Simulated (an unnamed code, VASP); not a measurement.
# Cross-check of NaH3O2 (Pbca) between VASP and the unnamed code, part 2 of 2

One calculation is typed for both programs; each brings its own data sets. How far apart do they land? Of the first pair: The structure shown is the start of the unnamed-code relaxation below; VASP solves that cell, so the two are compared at the walk's first step.

VASP 6.6.1 and the unnamed code.

So far: Set-up; the unnamed code: relaxation, PBEsol.

### Step 3. VASP: single point, PBEsol, start cell, pair 1

Level of this step: PBEsol; plane waves and PAW (Na_pv, H, O) (VASP).

The same cell, functional, mesh and smearing now go to VASP, with its own data sets.

Lines of VASP's logs that name or quote its potential files are left out.

Contents of INCAR:

```
SYSTEM = NaH3O2
PREC = Accurate
ENCUT = 520
EDIFF = 1E-06
NELM = 120
ISMEAR = -1
SIGMA = 0.01
LREAL = Auto
ALGO = Normal
GGA = PS
NBANDS = 128
LORBIT = 11
LWAVE = .FALSE.
LCHARG = .FALSE.
ISIF = 2
LASPH = .TRUE.
GGA_COMPAT = .FALSE.
EFERMI = MIDGAP
KPAR = 8
```

Contents of POSCAR:

```
NaH3O2
1.0
    6.0017710000      0.0000000000      0.0000000000
    0.0000000000     11.2530200000      0.0000000000
    0.0000000000      0.0000000000      6.1164740000
Na H O
8 24 16
Direct
    0.6995940032      0.5559250761      0.8581064842
    0.1995940865      0.9440750128      0.1418935158
    0.8004059135      0.4440750128      0.3581064842
    0.3004058302      0.0559249872      0.6418935158
    0.3004058302      0.4440750128      0.1418935158
    0.8004059135      0.0559249872      0.8581064842
    0.1995940865      0.5559250761      0.6418935158
    0.6995940032      0.9440750128      0.3581064842
    0.8727397297      0.7132323590      0.5679379983
    0.3727396463      0.7867676410      0.4320620017
    0.6272601870      0.2867676410      0.0679379983
    0.1272602703      0.2132323590      0.9320621652
    0.1272602703      0.2867676410      0.4320620017
    0.6272601870      0.2132323590      0.5679379983
    0.3727396463      0.7132323590      0.9320621652
    0.8727397297      0.7867676410      0.0679379983
    0.4316599217      0.8655671988      0.7165755957
    0.9316598384      0.6344328012      0.2834245678
    0.0683401616      0.1344328012      0.2165755957
    0.5683400783      0.3655671988      0.7834245678
    0.5683400783      0.1344328012      0.2834245678
    0.0683401616      0.3655671988      0.7165755957
    0.9316598384      0.8655671988      0.7834245678
    0.4316599217      0.6344328012      0.2165755957
    0.6014949587      0.6299644895      0.4309912868
    0.1014948754      0.8700355105      0.5690087132
    0.8985049580      0.3700355105      0.9309914503
    0.6014949587      0.8700355105      0.9309914503
    0.3985050413      0.3700355105      0.5690087132
    0.8985049580      0.1299644895      0.4309912868
    0.1014948754      0.6299644895      0.0690087132
    0.3985050413      0.1299644895      0.0690087132
    0.5560657013      0.1188267683      0.1215206670
    0.8536991831      0.8709323364      0.0362715512
    0.1463008169      0.3709323364      0.4637284488
    0.6463007336      0.1290677525      0.5362717147
    0.6463007336      0.3709323364      0.0362715512
    0.1463008169      0.1290677525      0.9637284488
    0.8536991831      0.6290677525      0.5362717147
    0.3536990998      0.8709323364      0.4637284488
    0.4439342987      0.8811733206      0.8784794965
    0.9439342154      0.6188267683      0.1215206670
    0.0560657846      0.1188267683      0.3784794965
    0.5560657013      0.3811732317      0.6215206670
    0.4439342987      0.6188267683      0.3784794965
    0.0560657846      0.3811732317      0.8784794965
    0.9439342154      0.8811733206      0.6215206670
    0.3536990998      0.6290677525      0.9637284488
```

Contents of KPOINTS:

```
Automatic mesh
0
Gamma
5 3 5
0 0 0
```

Potentials, in the order of the species: Na_pv, H and O (PBE family, release 64).

On the command line:

```bash
> mpirun -np 8 vasp_std
```

Numbers of over 12 decimals in the logs are rounded to 6 here.

What it wrote:

```text
[banner, memory and clock lines left out]
running    8 mpi-ranks, on    1 nodes
[...]
|                                                                             |
|           W    W    AA    RRRRR   N    N  II  N    N   GGGG   !!!           |
|           W    W   A  A   R    R  NN   N  II  NN   N  G    G  !!!           |
|           W    W  A    A  R    R  N N  N  II  N N  N  G       !!!           |
|           W WW W  AAAAAA  RRRRR   N  N N  II  N  N N  G  GGG   !            |
|           WW  WW  A    A  R   R   N   NN  II  N   NN  G    G                |
|           W    W  A    A  R    R  N    N  II  N    N   GGGG   !!!           |
|                                                                             |
|     For optimal performance we recommend to set                             |
|       NCORE = 2 up to number-of-cores-per-socket                            |
|     NCORE specifies how many cores store one orbital (NPAR=cpu/NCORE).      |
|     This setting can greatly improve the performance of VASP for DFT.       |
[...]
|                                                                             |
|     You enforced a specific xc type in the INCAR file but a different       |
|     [... a line on the potential file left out ...]
|     I HOPE YOU KNOW WHAT YOU ARE DOING!                                     |
|                                                                             |

 LDA part: xc-table for (Slater+PW92), standard interpolation
 POSCAR, INCAR and KPOINTS ok, starting setup
[...]
entering main loop
       N       E                     dE             d eps       ncg     rms          rms(c)
DAV:   1     0.198580232910E+04    0.19858E+04   -0.82690E+04  4608   0.150E+03
DAV:   2     0.790483766211E+02   -0.19068E+04   -0.17345E+04  4896   0.409E+02
DAV:   3    -0.240192322452E+03   -0.31924E+03   -0.31151E+03  5056   0.184E+02
DAV:   4    -0.257514840261E+03   -0.17323E+02   -0.17094E+02  5696   0.450E+01
[...]
DAV:  14    -0.233642675074E+03   -0.48676E-04   -0.64556E-05  5072   0.259E-02    0.152E-02
DAV:  15    -0.233642672411E+03    0.26625E-05   -0.11206E-05  5496   0.118E-02    0.580E-03
DAV:  16    -0.233642672607E+03   -0.19585E-06   -0.12876E-06  3664   0.387E-03
   1 F= -.23364267E+03 E0= -.23364267E+03  d E =0.000000E+00
```

From OUTCAR (step 3):

```text
  Total        4.9827439      5.8347475      5.7177907      0.0000000      0.0000000      0.0000000
  in kB       19.3254450     22.6299192     22.1763052      0.0000000      0.0000000      0.0000000
  external PRESSURE =      21.3772231 kB  Pullay stress =       0.0000000 kB

 POSITION                                       TOTAL-FORCE (eV/Angst)
 -----------------------------------------------------------------------------------
      4.19880      6.25584      5.24859         0.017387      0.058073     -0.013475
      1.19792     10.62370      0.86789         0.017387     -0.058073      0.013475
      4.80385      4.99719      2.19035        -0.017387     -0.058073     -0.013475
      1.80297      0.62932      3.92613        -0.017387      0.058073      0.013475
      1.80297      4.99719      0.86789        -0.017387     -0.058073      0.013475
      4.80385      0.62932      5.24859        -0.017387      0.058073     -0.013475
      1.19792      6.25584      3.92613         0.017387      0.058073      0.013475
      4.19880     10.62370      2.19035         0.017387     -0.058073     -0.013475
      5.23798      8.02602      3.47378         0.083483      0.633414      0.124627
      2.23710      8.85351      2.64270         0.083483     -0.633414     -0.124627
      3.76467      3.22700      0.41554        -0.083483     -0.633414      0.124627
      0.76379      2.39951      5.70093        -0.083483      0.633414     -0.124627
      0.76379      3.22700      2.64270        -0.083483     -0.633414     -0.124627
      3.76467      2.39951      3.47378        -0.083483      0.633414      0.124627
[...]
-----------------------------------------------------------------------------------
    total drift:                               -0.004552     -0.002207     -0.007033

  FREE ENERGIE OF THE ION-ELECTRON SYSTEM (eV)
  ---------------------------------------------------
  free  energy   TOTEN  =      -233.6426726071 eV

  energy  without entropy=     -233.6426726071  energy(sigma->0) =     -233.64267261

[... 3 further parts left out ...]
[key lines of the parts left out:]
E-fermi :   0.9254
```

The run ends at a pressure of 2.14 GPa, with forces up to 0.65 eV/Å.

### Step 4. Differences

Known differences besides the potentials themselves: the data sets hold 192 valence electrons in the unnamed code (on its default PAW (the set named soft_2) files) and 176 in VASP; the cutoff is 420 eV in the unnamed code and 520 eV in VASP (PREC = Accurate, projectors in real space); the unnamed code makes its cores anew for this functional, VASP keeps those of its PBE data sets. Total energies have different zeros and are not compared.

Forces on 7 of the 48 atoms, those with the largest forces and the largest differences (eV/Å; atoms numbered as in POSCAR):

| atom | unnamed code x, y, z | VASP x, y, z |
| --- | --- | --- |
| H10 | 0.066, -0.488, -0.092 | 0.083, -0.633, -0.125 |
| H11 | -0.066, -0.488, 0.092 | -0.083, -0.633, 0.125 |
| H12 | -0.066, 0.488, -0.092 | -0.083, 0.633, -0.125 |
| H13 | -0.066, -0.488, -0.092 | -0.083, -0.633, -0.125 |
| H14 | -0.066, 0.488, 0.092 | -0.083, 0.633, 0.125 |
| H15 | 0.066, 0.488, -0.092 | 0.083, 0.633, -0.125 |
| H16 | 0.066, -0.488, 0.092 | 0.083, -0.633, 0.125 |

The forces differ by 58 meV/Å r.m.s., which is 18.5 % of the r.m.s. force of 0.316 eV/Å (both taken over all components).

### Step 5. The unnamed code: relaxation, PBEsol

This run makes the geometry at which the two programs are then compared. The cell compared in this pair holds 420.53 Å³, against 413.09 Å³ for the pair before.

The structure compared here is the end of the unnamed-code relaxation.

This is the run of step 2 again, met here at its other cell.

### Step 6. VASP: single point, PBEsol, relaxed cell, pair 2

The same cell, functional, mesh and smearing now go to VASP, with its own data sets.

Changes to INCAR since step 3:

```diff
@@ -2,3 +2,3 @@
 PREC = Accurate
-ENCUT = 520
+ENCUT = 600
 EDIFF = 1E-06
```

Contents of POSCAR:

```
NaH3O2
1.0
    6.1858947077      0.0000000000      0.0000000000
    0.0000000000     11.2694504737      0.0000000000
    0.0000000000      0.0000000000      6.0324667894
Na H O
8 24 16
Direct
    0.6868254940      0.5645265017      0.8555673674
    0.1868254940      0.9354734983      0.1444326326
    0.8131745060      0.4354734983      0.3555673674
    0.3131745060      0.0645265017      0.6444326326
    0.3131745060      0.4354734983      0.1444326326
    0.8131745060      0.0645265017      0.8555673674
    0.1868254940      0.5645265017      0.6444326326
    0.6868254940      0.9354734983      0.3555673674
    0.8718960078      0.7096614533      0.5533089259
    0.3718960078      0.7903385467      0.4466910741
    0.6281039922      0.2903385467      0.0533089259
    0.1281039922      0.2096614533      0.9466910741
    0.1281039922      0.2903385467      0.4466910741
    0.6281039922      0.2096614533      0.5533089259
    0.3718960078      0.7096614533      0.9466910741
    0.8718960078      0.7903385467      0.0533089259
    0.4163667308      0.8633988613      0.7286982063
    0.9163667308      0.6366011387      0.2713017937
    0.0836332692      0.1366011387      0.2286982063
    0.5836332692      0.3633988613      0.7713017937
    0.5836332692      0.1366011387      0.2713017937
    0.0836332692      0.3633988613      0.7286982063
    0.9163667308      0.8633988613      0.7713017937
    0.4163667308      0.6366011387      0.2286982063
    0.5990931838      0.6344145547      0.4359140110
    0.0990931838      0.8655854453      0.5640859890
    0.9009068162      0.3655854453      0.9359140110
    0.5990931838      0.8655854453      0.9359140110
    0.4009068162      0.3655854453      0.5640859890
    0.9009068162      0.1344145547      0.4359140110
    0.0990931838      0.6344145547      0.0640859890
    0.4009068162      0.1344145547      0.0640859890
    0.5626241345      0.1361846288      0.1018859305
    0.8445017989      0.8754294696      0.0202757316
    0.1554982011      0.3754294696      0.4797242684
    0.6554982011      0.1245705304      0.5202757316
    0.6554982011      0.3754294696      0.0202757316
    0.1554982011      0.1245705304      0.9797242684
    0.8445017989      0.6245705304      0.5202757316
    0.3445017989      0.8754294696      0.4797242684
    0.4373758655      0.8638153712      0.8981140695
    0.9373758655      0.6361846288      0.1018859305
    0.0626241345      0.1361846288      0.3981140695
    0.5626241345      0.3638153712      0.6018859305
    0.4373758655      0.6361846288      0.3981140695
    0.0626241345      0.3638153712      0.8981140695
    0.9373758655      0.8638153712      0.6018859305
    0.3445017989      0.6245705304      0.9797242684
```

KPOINTS is that of step 3.

On the command line:

```bash
> mpirun -np 8 vasp_std
```

What it wrote:

```text
[banner, memory and clock lines left out]
running    8 mpi-ranks, on    1 nodes
[...]
[... a notice as in an earlier step ...]

 [... a notice as in an earlier step ...]

 LDA part: xc-table for (Slater+PW92), standard interpolation
 POSCAR, INCAR and KPOINTS ok, starting setup
[...]
entering main loop
       N       E                     dE             d eps       ncg     rms          rms(c)
DAV:   1     0.212250950464E+04    0.21225E+04   -0.88233E+04  4608   0.165E+03
DAV:   2     0.124723223846E+03   -0.19978E+04   -0.18096E+04  4832   0.434E+02
DAV:   3    -0.234874273385E+03   -0.35960E+03   -0.34918E+03  5008   0.197E+02
DAV:   4    -0.256668711576E+03   -0.21794E+02   -0.21479E+02  5696   0.502E+01
[...]
DAV:  15    -0.234030971697E+03    0.53108E-05   -0.29489E-05  5240   0.190E-02    0.129E-02
DAV:  16    -0.234030970461E+03    0.12357E-05   -0.10815E-05  5112   0.101E-02    0.415E-03
DAV:  17    -0.234030970712E+03   -0.25050E-06   -0.19054E-06  4032   0.468E-03
   1 F= -.23403097E+03 E0= -.23403097E+03  d E =0.000000E+00
```

Parts of OUTCAR (step 6):

```text
  Total       -0.1196416      0.0604958     -0.1160764      0.0000000      0.0000000      0.0000000
  in kB       -0.4558191      0.2304811     -0.4422362      0.0000000      0.0000000      0.0000000
  external PRESSURE =      -0.2225247 kB  Pullay stress =       0.0000000 kB

 POSITION                                       TOTAL-FORCE (eV/Angst)
 -----------------------------------------------------------------------------------
      4.24863      6.36190      5.16118        -0.000473     -0.007104     -0.000351
      1.15568     10.54227      0.87129        -0.000473      0.007104      0.000351
      5.03021      4.90755      2.14495         0.000473      0.007104     -0.000351
      1.93726      0.72718      3.88752         0.000473     -0.007104      0.000351
      1.93726      4.90755      0.87129         0.000473      0.007104      0.000351
      5.03021      0.72718      5.16118         0.000473     -0.007104     -0.000351
      1.15568      6.36190      3.88752        -0.000473     -0.007104      0.000351
      4.24863     10.54227      2.14495        -0.000473      0.007104     -0.000351
      5.39346      7.99749      3.33782         0.021978      0.123963      0.027556
      2.30051      8.90668      2.69465         0.021978     -0.123963     -0.027556
      3.88539      3.27196      0.32158        -0.021978     -0.123963      0.027556
      0.79244      2.36277      5.71088        -0.021978      0.123963     -0.027556
      0.79244      3.27196      2.69465        -0.021978     -0.123963     -0.027556
      3.88539      2.36277      3.33782        -0.021978      0.123963      0.027556
[...]
-----------------------------------------------------------------------------------
    total drift:                                0.000000      0.000000     -0.000000

  FREE ENERGIE OF THE ION-ELECTRON SYSTEM (eV)
  ---------------------------------------------------
  free  energy   TOTEN  =      -234.0309707115 eV

  energy  without entropy=     -234.0309707115  energy(sigma->0) =     -234.03097071

[... 1 part as in an earlier step ...]

[... 2 further parts left out ...]
[key lines of the parts left out:]
E-fermi :   0.8617
```

The run ends at a pressure of -0.02 GPa, with forces up to 0.13 eV/Å.

### Step 7. Comparison

What differs besides the data sets and the points named for the pairs above, as far as they apply: the data sets hold 192 valence electrons in the unnamed code (on its default PAW (the set named soft_2) files) and 176 in VASP; the cutoff is 420 eV in the unnamed code and 600 eV in VASP (PREC = Accurate, projectors in real space); the unnamed code's pressure holds a Pulay correction, VASP's none. Total energies have different zeros and are not compared.

Compared:

| quantity | unnamed code | VASP | difference |
| --- | --- | --- | --- |
| pressure (GPa) | 0.00 | -0.02 | +0.02 |
| gap on the k mesh (eV) | 4.398 | 4.394 | +0.004 |

Forces on 7 of the 48 atoms, those with the largest forces and the largest differences (eV/Å; atoms numbered as in POSCAR):

| atom | unnamed code x, y, z | VASP x, y, z |
| --- | --- | --- |
| H10 | 0.000, 0.000, 0.000 | 0.022, -0.124, -0.028 |
| H11 | 0.000, 0.000, 0.000 | -0.022, -0.124, 0.028 |
| H12 | 0.000, 0.000, 0.000 | -0.022, 0.124, -0.028 |
| H13 | 0.000, 0.000, 0.000 | -0.022, -0.124, -0.028 |
| H14 | 0.000, 0.000, 0.000 | -0.022, 0.124, 0.028 |
| H15 | 0.000, 0.000, 0.000 | 0.022, 0.124, -0.028 |
| H16 | 0.000, 0.000, 0.000 | 0.022, -0.124, 0.028 |

The forces differ by 50 meV/Å r.m.s., where the r.m.s. force is 0.001 eV/Å in the unnamed code and 0.050 eV/Å in VASP: the atoms lie near their places of rest in the unnamed code, so a percentage would say little (all taken over all components). A gap on the mesh is an upper bound, since the band edges may lie between its points.

### Step 8. What came out

```yaml
r_m_s_force_difference_single_point_pbesol_start_cell_pair_1: 18 % of the r.m.s. force
r_m_s_force_difference_single_point_pbesol_relaxed_cell_pair_2: 50 meV/Å
```

The r.m.s. force difference is 18 % of the r.m.s. force (single point, PBEsol, start cell, pair 1), beyond the 3 % picked in this series as the mark of a large difference. The data sets hold unlike numbers of valence electrons (192 in the unnamed code and 176 in VASP), so part of the differences may come from the potentials. What causes the difference of the single point, PBEsol, start cell, pair 1 pair stays open here. What causes the difference of the single point, PBEsol, relaxed cell, pair 2 pair stays open here. How closely two codes agree says nothing of how well the functional describes the real material.

[Lines on the potential files, build, host, timing and source positions are cut from VASP's logs without a mark.]

[Logs are printed without paths, hosts, clocks, repeated set-up lines and the standing remarks that a program may print on its own settings, such as how far it seeks lower states.]

[Hosts, paths, dates, database ids (printed as entryN), source tags and the programs' standing remarks are cut or masked in the printed files.]

[VASP runs that did not converge can be left out without a line of their own.]
